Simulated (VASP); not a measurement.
# Lattice of GdZn, functional by functional, part 2 of 2

How much does the relaxed cell of GdZn depend on the functional? The starting structure is a computed structure from the Materials Project. The first relaxation on each setting starts from this cell expanded by 3 % in volume.

VASP 6.6.1.

Results so far: PBEsol 22.04 Å³ an atom; LDA 21.20 Å³ an atom; PBE 23.36 Å³ an atom.

### 5. Relaxation with PBEsol + D3(BJ)

Level of this step: PBEsol with D3(BJ), spin-polarised from a ferromagnetic start (one magnetic atom a cell); plane waves and PAW (Gd, Zn) (VASP).

D3 with Becke-Johnson damping keeps a finite attraction at short range. This run starts from the cell of an earlier relaxation, which isn't shown; the restart sets up the plane waves anew.

INCAR

```
SYSTEM = GdZn
PREC = Accurate
ENCUT = 450
EDIFF = 1E-06
NELM = 150
ISMEAR = 1
SIGMA = 0.15
LREAL = .FALSE.
ALGO = Normal
GGA = PS
IVDW = 12
NBANDS = 27
ISPIN = 2
MAGMOM = 7 0
LASPH = .TRUE.
LMAXMIX = 6
AMIX = 0.2
BMIX = 1E-04
AMIX_MAG = 0.8
BMIX_MAG = 1E-04
LORBIT = 11
LWAVE = .FALSE.
LCHARG = .FALSE.
KPAR = 4
IBRION = 2
NSW = 50
ISIF = 3
EDIFFG = -0.006
```

POSCAR

```
GdZn
1.0
    3.4704696525      0.0000000000      0.0000000000
    0.0000000000      3.4704696525      0.0000000000
    0.0000000000      0.0000000000      3.4704696525
Gd Zn
1 1
Direct
    0.0000000000      0.0000000000      0.0000000000
    0.5000000000      0.5000000000      0.5000000000
```

KPOINTS

```
Automatic mesh
0
Gamma
12 12 12
0 0 0
```

Potentials, in the order of the species: Gd and Zn (PBE family, release 64).

Command:

```sh
> mpirun -np 4 vasp_std
```

The log of the run:

```text
[banner, memory and clock lines left out]
running    4 mpi-ranks, on    1 nodes
[...]
[... a notice as in an earlier step ...]

 LDA part: xc-table for (Slater+PW92), standard interpolation
 POSCAR, INCAR and KPOINTS ok, starting setup
[...]
entering main loop
       N       E                     dE             d eps       ncg     rms          rms(c)
DAV:   1     0.162561942629E+03    0.16256E+03   -0.10240E+04 12167   0.495E+03
DAV:   2     0.119089113359E+02   -0.15065E+03   -0.12910E+03 11272   0.367E+02
DAV:   3    -0.983617973523E+01   -0.21745E+02   -0.21074E+02 12693   0.119E+02
DAV:   4    -0.124434720280E+02   -0.26073E+01   -0.25879E+01 17708   0.294E+01
[...]
DAV:  14    -0.142835760149E+02    0.96652E-05   -0.25678E-04 16848   0.202E-01    0.129E-01
DAV:  15    -0.142835812718E+02   -0.52569E-05   -0.14590E-05 14649   0.256E-02    0.995E-02
DAV:  16    -0.142835812736E+02   -0.17917E-08   -0.71957E-06 13091   0.259E-02
   1 F= -.15273817E+02 E0= -.15273388E+02  d E =-.152738E+02  mag=     7.4388
[... from here on, the cycles between the ionic steps are left out ...]
   2 F= -.15273856E+02 E0= -.15273437E+02  d E =-.392354E-04  mag=     7.4396
   3 F= -.15273972E+02 E0= -.15273547E+02  d E =-.154840E-03  mag=     7.4388
   4 F= -.15273965E+02 E0= -.15273539E+02  d E =-.147510E-03  mag=     7.4395
   5 F= -.15273970E+02 E0= -.15273544E+02  d E =-.152375E-03  mag=     7.4394
[...]
reached required accuracy - stopping structural energy minimisation
```

Wall time 2.7 min (4 MPI ranks of AMD EPYC 7R43, shared host); peak memory 0.9 GiB; 11 min of CPU time.

OUTCAR, selected parts (step 5):

```text
 Edisp (eV)   -0.99341

 Edisp (eV)   -0.99375

  Total      -0.00561    -0.00561    -0.00561     0.00000     0.00000     0.00000
  in kB      -0.21587    -0.21587    -0.21587     0.00000     0.00000     0.00000
  external pressure =       -0.22 kB  Pullay stress =        0.00 kB

 POSITION                                       TOTAL-FORCE (eV/Angst)
 -----------------------------------------------------------------------------------
      0.00000      0.00000      0.00000        -0.000000     -0.000000      0.000000
      1.73326      1.73326      1.73326         0.000000      0.000000      0.000000
 -----------------------------------------------------------------------------------
    total drift:                                0.000000      0.000000     -0.000000

  FREE ENERGIE OF THE ION-ELECTRON SYSTEM (eV)
  ---------------------------------------------------
  free  energy   TOTEN  =       -15.2739695934 eV

  energy  without entropy=      -15.2726933030  energy(sigma->0) =      -15.27354416

 magnetization (x)
# of ion       s       p       d       f       tot
--------------------------------------------------
    1        0.002  -0.056   0.204   6.791   6.941
    2       -0.024   0.019   0.015   0.000   0.009
--------------------------------------------------
tot         -0.022  -0.037   0.219   6.791   6.950

[... 2 parts as in an earlier step ...]

[... 2 further parts left out ...]
[key lines of the parts left out:]
E-fermi :   3.4274
```

With PBEsol + D3(BJ) the relaxed cell holds 20.828 Å³ an atom, -9.50 % against the starting cell, with a = 3.467 Å. That is -5.50 % from PBEsol.

### 6. Relaxation with r2SCAN

r2SCAN adds the kinetic-energy density, costs more than a GGA and is run with LASPH. This run starts from the cell of an earlier relaxation, which isn't shown; the restart sets up the plane waves anew.

INCAR: that of step 5 with these lines changed.

```diff
@@ -9,4 +9,4 @@
 ALGO = Normal
-GGA = PS
-IVDW = 12
+METAGGA = R2SCAN
+LASPH = .TRUE.
 NBANDS = 27
@@ -14,3 +14,2 @@
 MAGMOM = 7 0
-LASPH = .TRUE.
 LMAXMIX = 6
```

POSCAR

```
GdZn
1.0
    3.5773855053      0.0000000000      0.0000000000
    0.0000000000      3.5773855053      0.0000000000
    0.0000000000      0.0000000000      3.5773855053
Gd Zn
1 1
Direct
    0.0000000000      0.0000000000      0.0000000000
    0.5000000000      0.5000000000      0.5000000000
```

KPOINTS is that of step 5.

Command:

```sh
> mpirun -np 4 vasp_std
```

The log of the run:

```text
[banner, memory and clock lines left out]
running    4 mpi-ranks, on    1 nodes
[...]
[... a notice as in an earlier step ...]

 LDA part: xc-table for (None), standard interpolation
 POSCAR, INCAR and KPOINTS ok, starting setup
[...]
entering main loop
       N       E                     dE             d eps       ncg     rms          rms(c)
DAV:   1     0.134207484883E+03    0.13421E+03   -0.10646E+04 12295   0.493E+03
DAV:   2    -0.290178945561E+02   -0.16323E+03   -0.14196E+03 11566   0.406E+02
DAV:   3    -0.526872862708E+02   -0.23669E+02   -0.23103E+02 13284   0.127E+02
DAV:   4    -0.556496679290E+02   -0.29624E+01   -0.29371E+01 17847   0.315E+01
[...]
DAV:  17    -0.506773272800E+02   -0.78291E-05   -0.37487E-06 11466   0.199E-02    0.314E-02
DAV:  18    -0.506773291406E+02   -0.18606E-05   -0.18347E-06  9116   0.121E-02    0.120E-02
DAV:  19    -0.506773296000E+02   -0.45943E-06   -0.55491E-07  6280   0.974E-03
   1 F= -.50677330E+02 E0= -.50677458E+02  d E =-.506773E+02  mag=     7.7436
[...]
DAV:   5    -0.506773699620E+02    0.25335E-05   -0.50423E-06 13142   0.184E-02    0.140E-01
DAV:   6    -0.506773495956E+02    0.20366E-04   -0.24107E-05 16761   0.597E-02    0.106E-01
DAV:   7    -0.506773452657E+02    0.43299E-05   -0.93283E-06 13973   0.198E-02    0.369E-02
DAV:   8    -0.506773457268E+02   -0.46115E-06   -0.14353E-06  8602   0.211E-02
   2 F= -.50677346E+02 E0= -.50677475E+02  d E =-.161268E-04  mag=     7.7439
 trial-energy change:   -0.000016  1 .order   -0.000002   -0.000019    0.000015
 step:   0.8596(harm=  0.5617)  dis= 0.00000  next Energy=   -50.677347 (dE=-0.171E-04)
[...]
N       E                     dE             d eps       ncg     rms          rms(c)
DAV:   1    -0.506773609468E+02   -0.15681E-04   -0.13419E-04 12660   0.186E-01    0.211E-01
DAV:   2    -0.506773497326E+02    0.11214E-04   -0.20962E-05 13957   0.859E-02    0.824E-02
DAV:   3    -0.506773456160E+02    0.41166E-05   -0.50734E-06 11971   0.485E-02    0.467E-02
DAV:   4    -0.506773445619E+02    0.10541E-05   -0.17345E-06  8387   0.237E-02    0.737E-03
DAV:   5    -0.506773444615E+02    0.10037E-06   -0.90453E-07  7281   0.116E-02
   3 F= -.50677344E+02 E0= -.50677474E+02  d E =-.148615E-04  mag=     7.7439
[...]
reached required accuracy - stopping structural energy minimisation
```

Elapsed: 9.7 min, on 4 MPI ranks; peak memory 1.1 GiB; 39 min of CPU time.

From OUTCAR (step 6):

```text
  Total        0.0058633      0.0058633      0.0058633     -0.0000000      0.0000000     -0.0000000
  in kB        0.2053978      0.2053978      0.2053978     -0.0000000      0.0000000     -0.0000000
  external PRESSURE =       0.2053978 kB  Pullay stress =       0.0000000 kB

 POSITION                                       TOTAL-FORCE (eV/Angst)
 -----------------------------------------------------------------------------------
      0.00000      0.00000      0.00000         0.000000     -0.000000      0.000000
      1.78809      1.78809      1.78809        -0.000000      0.000000      0.000000
 -----------------------------------------------------------------------------------
    total drift:                                0.000000      0.000000      0.000000

  FREE ENERGIE OF THE ION-ELECTRON SYSTEM (eV)
  ---------------------------------------------------
  free  energy   TOTEN  =       -50.6773444615 eV

  energy  without entropy=      -50.6777332789  energy(sigma->0) =      -50.67747407

 magnetization (x)
# of ion       s       p       d       f       tot
--------------------------------------------------
    1       -0.002  -0.110   0.244   6.877   7.009
    2       -0.035   0.034   0.016   0.000   0.015
--------------------------------------------------
tot         -0.037  -0.076   0.260   6.877   7.024

[... 2 parts as in an earlier step ...]

[... 2 further parts left out ...]
[key lines of the parts left out:]
E-fermi :   3.0197
```

With r2SCAN the relaxed cell holds 22.868 Å³ an atom, -0.64 % against the starting cell, with a = 3.576 Å. That is +3.75 % from PBEsol.

### 7. Relaxation with PBEsol+U (Gd f 6 eV)

The U is chosen by hand, not computed for this crystal, and pushes the named shell towards whole occupations. This run starts from the cell of an earlier relaxation, which isn't shown; the restart sets up the plane waves anew.

INCAR: that of step 6 with these lines changed.

```diff
@@ -9,4 +9,3 @@
 ALGO = Normal
-METAGGA = R2SCAN
-LASPH = .TRUE.
+GGA = PS
 NBANDS = 27
@@ -14,2 +13,9 @@
 MAGMOM = 7 0
+LDAU = .TRUE.
+LDAUTYPE = 2
+LDAUL = 3 -1
+LDAUU = 6 0
+LDAUJ = 0 0
+LDAUPRINT = 1
+LASPH = .TRUE.
 LMAXMIX = 6
```

POSCAR

```
GdZn
1.0
    3.5483973980      0.0000000000      0.0000000000
    0.0000000000      3.5483973980      0.0000000000
    0.0000000000      0.0000000000      3.5483973980
Gd Zn
1 1
Direct
    0.0000000000      0.0000000000      0.0000000000
    0.5000000000      0.5000000000      0.5000000000
```

KPOINTS is that of step 6.

Command:

```sh
> mpirun -np 4 vasp_std
```

The log of the run:

```text
[... set-up lines as in an earlier step ...]
 entering main loop
       N       E                     dE             d eps       ncg     rms          rms(c)
DAV:   1     0.172001140023E+03    0.17200E+03   -0.10309E+04 12227   0.495E+03
DAV:   2     0.173442299666E+02   -0.15466E+03   -0.13240E+03 11194   0.380E+02
DAV:   3    -0.556801366654E+01   -0.22912E+02   -0.22386E+02 12624   0.121E+02
DAV:   4    -0.838987726634E+01   -0.28219E+01   -0.28051E+01 17626   0.298E+01
[...]
DAV:  15    -0.139607952316E+02    0.21076E-04   -0.43446E-05 14285   0.948E-02    0.106E-01
DAV:  16    -0.139607937592E+02    0.14724E-05   -0.96093E-06 12734   0.276E-02    0.650E-02
DAV:  17    -0.139607938644E+02   -0.10521E-06   -0.25178E-06 10231   0.190E-02
   1 F= -.13960794E+02 E0= -.13961018E+02  d E =-.139608E+02  mag=     7.6574
[...]
N       E                     dE             d eps       ncg     rms          rms(c)
DAV:   1    -0.139686650064E+02   -0.78712E-02   -0.75504E-02 13162   0.422E+00    0.469E+00
[...]
DAV:   8    -0.139608458485E+02   -0.44168E-06   -0.16220E-05 16134   0.545E-02    0.102E-02
DAV:   9    -0.139608453702E+02    0.47831E-06   -0.11413E-06  8915   0.181E-02
   2 F= -.13960845E+02 E0= -.13961078E+02  d E =-.515058E-04  mag=     7.6564
 trial-energy change:   -0.000052  1 .order   -0.000049   -0.000213    0.000115
 step:   0.6486(harm=  0.6486)  dis= 0.00000  next Energy=   -13.960863 (dE=-0.690E-04)
[...]
N       E                     dE             d eps       ncg     rms          rms(c)
DAV:   1    -0.139618227638E+02   -0.97692E-03   -0.93683E-03 13167   0.150E+00    0.170E+00
DAV:   2    -0.139611927944E+02    0.62997E-03   -0.13371E-03 13521   0.586E-01    0.649E-01
DAV:   3    -0.139609405216E+02    0.25227E-03   -0.37735E-04 13600   0.417E-01    0.399E-01
DAV:   4    -0.139608952140E+02    0.45308E-04   -0.13740E-04 16509   0.182E-01    0.215E-01
DAV:   5    -0.139608872318E+02    0.79822E-05   -0.69897E-06 12631   0.159E-02    0.158E-01
DAV:   6    -0.139608598523E+02    0.27380E-04   -0.57052E-05 17001   0.821E-02    0.120E-01
DAV:   7    -0.139608598137E+02    0.38546E-07   -0.43890E-06 12691   0.171E-02
   3 F= -.13960860E+02 E0= -.13961089E+02  d E =-.659493E-04  mag=     7.6568
[...]
reached required accuracy - stopping structural energy minimisation
```

The job ended after 2.6 min (4 MPI ranks; peak memory 1 GiB).

Parts of OUTCAR (step 7):

```text
  Total        0.0077907      0.0077907      0.0077907      0.0000000      0.0000000      0.0000000
  in kB        0.2800898      0.2800898      0.2800898      0.0000000      0.0000000      0.0000000
  external PRESSURE =       0.2800898 kB  Pullay stress =       0.0000000 kB

 POSITION                                       TOTAL-FORCE (eV/Angst)
 -----------------------------------------------------------------------------------
      0.00000      0.00000      0.00000         0.000000     -0.000000      0.000000
      1.77269      1.77269      1.77269        -0.000000      0.000000      0.000000
 -----------------------------------------------------------------------------------
    total drift:                                0.000000      0.000000      0.000000

  FREE ENERGIE OF THE ION-ELECTRON SYSTEM (eV)
  ---------------------------------------------------
  free  energy   TOTEN  =       -13.9608598137 eV

  energy  without entropy=      -13.9615487057  energy(sigma->0) =      -13.96108944

 magnetization (x)
# of ion       s       p       d       f       tot
--------------------------------------------------
    1        0.001  -0.057   0.220   6.910   7.074
    2       -0.024   0.033   0.012   0.000   0.021
--------------------------------------------------
tot         -0.023  -0.024   0.232   6.910   7.094

[... 2 parts as in an earlier step ...]

[... 2 further parts left out ...]
[key lines of the parts left out:]
E-fermi :   3.0872
```

With PBEsol+U (Gd f 6 eV) the relaxed cell holds 22.282 Å³ an atom, -3.19 % against the starting cell, with a = 3.545 Å. That is +1.10 % from PBEsol.

### 8. Relaxation with LDA+U (Gd f 6 eV)

This run starts from the cell of an earlier relaxation, which isn't shown; the restart sets up the plane waves anew.

INCAR: that of step 7 with these lines changed.

```diff
@@ -9,3 +9,3 @@
 ALGO = Normal
-GGA = PS
+GGA = CA
 NBANDS = 27
```

POSCAR

```
GdZn
1.0
    3.5011105390      0.0000000000      0.0000000000
    0.0000000000      3.5011105390      0.0000000000
    0.0000000000      0.0000000000      3.5011105390
Gd Zn
1 1
Direct
    0.0000000000      0.0000000000      0.0000000000
    0.5000000000      0.5000000000      0.5000000000
```

KPOINTS is that of step 7.

Command:

```sh
> mpirun -np 4 vasp_std
```

The log of the run:

```text
[... set-up lines as in an earlier step ...]
 entering main loop
       N       E                     dE             d eps       ncg     rms          rms(c)
DAV:   1     0.171833930420E+03    0.17183E+03   -0.10267E+04 12235   0.492E+03
DAV:   2     0.162439303319E+02   -0.15559E+03   -0.13336E+03 11479   0.388E+02
DAV:   3    -0.607056552434E+01   -0.22314E+02   -0.21708E+02 12721   0.121E+02
DAV:   4    -0.879383618708E+01   -0.27233E+01   -0.27058E+01 17693   0.293E+01
[...]
DAV:  14    -0.138669104796E+02    0.17433E-04   -0.13896E-04 14105   0.341E-01    0.293E-01
DAV:  15    -0.138669034392E+02    0.70405E-05   -0.21170E-05 14866   0.654E-02    0.711E-02
DAV:  16    -0.138669027790E+02    0.66012E-06   -0.52651E-06 11985   0.204E-02
   1 F= -.13866903E+02 E0= -.13866869E+02  d E =-.138669E+02  mag=     7.5914
[...]
N       E                     dE             d eps       ncg     rms          rms(c)
DAV:   1    -0.138841576173E+02   -0.17254E-01   -0.16287E-01 13170   0.714E+00    0.701E+00
[...]
DAV:  10    -0.138669034311E+02    0.25145E-06   -0.66458E-07  6631   0.110E-02
   2 F= -.13866903E+02 E0= -.13866853E+02  d E =-.652082E-06  mag=     7.5887
 trial-energy change:   -0.000001  1 .order   -0.000048   -0.000460    0.000364
 step:   0.4723(harm=  0.5582)  dis= 0.00000  next Energy=   -13.867007 (dE=-0.104E-03)
[...]
N       E                     dE             d eps       ncg     rms          rms(c)
DAV:   1    -0.138717465693E+02   -0.48429E-02   -0.45268E-02 13055   0.384E+00    0.394E+00
DAV:   2    -0.138686491958E+02    0.30974E-02   -0.66618E-03 13742   0.144E+00    0.142E+00
DAV:   3    -0.138674325560E+02    0.12166E-02   -0.17597E-03 13450   0.105E+00    0.890E-01
DAV:   4    -0.138671472258E+02    0.28533E-03   -0.79516E-04 16427   0.527E-01    0.549E-01
DAV:   5    -0.138671243005E+02    0.22925E-04   -0.42628E-05 14925   0.531E-02    0.375E-01
DAV:   6    -0.138669844631E+02    0.13984E-03   -0.25286E-04 17373   0.179E-01    0.212E-01
DAV:   7    -0.138669832947E+02    0.11684E-05   -0.22552E-05 14415   0.262E-02    0.485E-02
DAV:   8    -0.138669839401E+02   -0.64537E-06   -0.82939E-06 13412   0.350E-02
   3 F= -.13866984E+02 E0= -.13866943E+02  d E =-.811611E-04  mag=     7.5901
[...]
reached required accuracy - stopping structural energy minimisation
```

Run time: 1.9 min. Hardware: 4 MPI ranks; peak memory 0.86 GiB.

OUTCAR, selected parts (step 8):

```text
  Total       -0.0005349     -0.0005349     -0.0005349     -0.0000000     -0.0000000      0.0000000
  in kB       -0.0200228     -0.0200228     -0.0200228     -0.0000000     -0.0000000      0.0000000
  external PRESSURE =      -0.0200228 kB  Pullay stress =       0.0000000 kB

 POSITION                                       TOTAL-FORCE (eV/Angst)
 -----------------------------------------------------------------------------------
      0.00000      0.00000      0.00000        -0.000000      0.000000      0.000000
      1.74896      1.74896      1.74896         0.000000     -0.000000      0.000000
 -----------------------------------------------------------------------------------
    total drift:                                0.000000      0.000000     -0.000000

  FREE ENERGIE OF THE ION-ELECTRON SYSTEM (eV)
  ---------------------------------------------------
  free  energy   TOTEN  =       -13.8669839401 eV

  energy  without entropy=      -13.8668601637  energy(sigma->0) =      -13.86694268

 magnetization (x)
# of ion       s       p       d       f       tot
--------------------------------------------------
    1        0.002  -0.045   0.213   6.905   7.075
    2       -0.020   0.031   0.012   0.000   0.023
--------------------------------------------------
tot         -0.018  -0.014   0.226   6.905   7.099

[... 2 parts as in an earlier step ...]

[... 2 further parts left out ...]
[key lines of the parts left out:]
E-fermi :   3.1741
```

With LDA+U (Gd f 6 eV) the relaxed cell holds 21.399 Å³ an atom, -7.02 % against the starting cell, with a = 3.498 Å. That is -2.91 % from PBEsol.

### 9. All runs side by side

```tsv
level	volume (Å³/atom)	against the starting cell (%)	a (Å)	pressure left (GPa)	core minutes
PBEsol	22.041	-4.23	3.5325	0.01	32.3
LDA	21.195	-7.91	3.4868	-0.01	42.5
PBE	23.36	1.5	3.6016	-0.01	12.4
PBEsol + D3(BJ)	20.828	-9.5	3.4665	-0.02	36.3
r2SCAN	22.868	-0.64	3.5762	0.02	90.4
PBEsol+U (Gd f 6 eV)	22.282	-3.19	3.5454	0.03	47.4
LDA+U (Gd f 6 eV)	21.399	-7.02	3.4979	0.0	33.7
```

Core minutes are wall time times ranks, summed over the relaxations behind a row (those for a bulk modulus apart), on shared hosts.

### 10. What came out

| Quantity | Value |
| --- | --- |
| volume, PBEsol | 22.04 Å³/atom |
| volume, LDA | 21.20 Å³/atom |
| volume, PBE | 23.36 Å³/atom |
| volume, PBEsol + D3(BJ) | 20.83 Å³/atom |
| volume, r2SCAN | 22.87 Å³/atom |
| volume, PBEsol+U (Gd f 6 eV) | 22.28 Å³/atom |
| volume, LDA+U (Gd f 6 eV) | 21.40 Å³/atom |

**Reading.** Across 7 levels the volume of GdZn spans 12.2 %, from 20.83 Å³ an atom (PBEsol + D3(BJ)) to 23.36 Å³ (PBE). Adding D3(BJ) to PBEsol changes the volume by -5.5 %. All runs keep the symmetry of the start, so they can't find a distortion of lower symmetry. Further runs on this material are not shown.

[Lines on the potential files, build, host, timing and source positions are cut from VASP's logs without a mark.]

[Logs are printed without paths, hosts, clocks, repeated set-up lines and the standing remarks that a program may print on its own settings, such as how far it seeks lower states.]

[Hosts, paths, dates, database ids (printed as entryN), source tags and the programs' standing remarks are cut or masked in the printed files.]
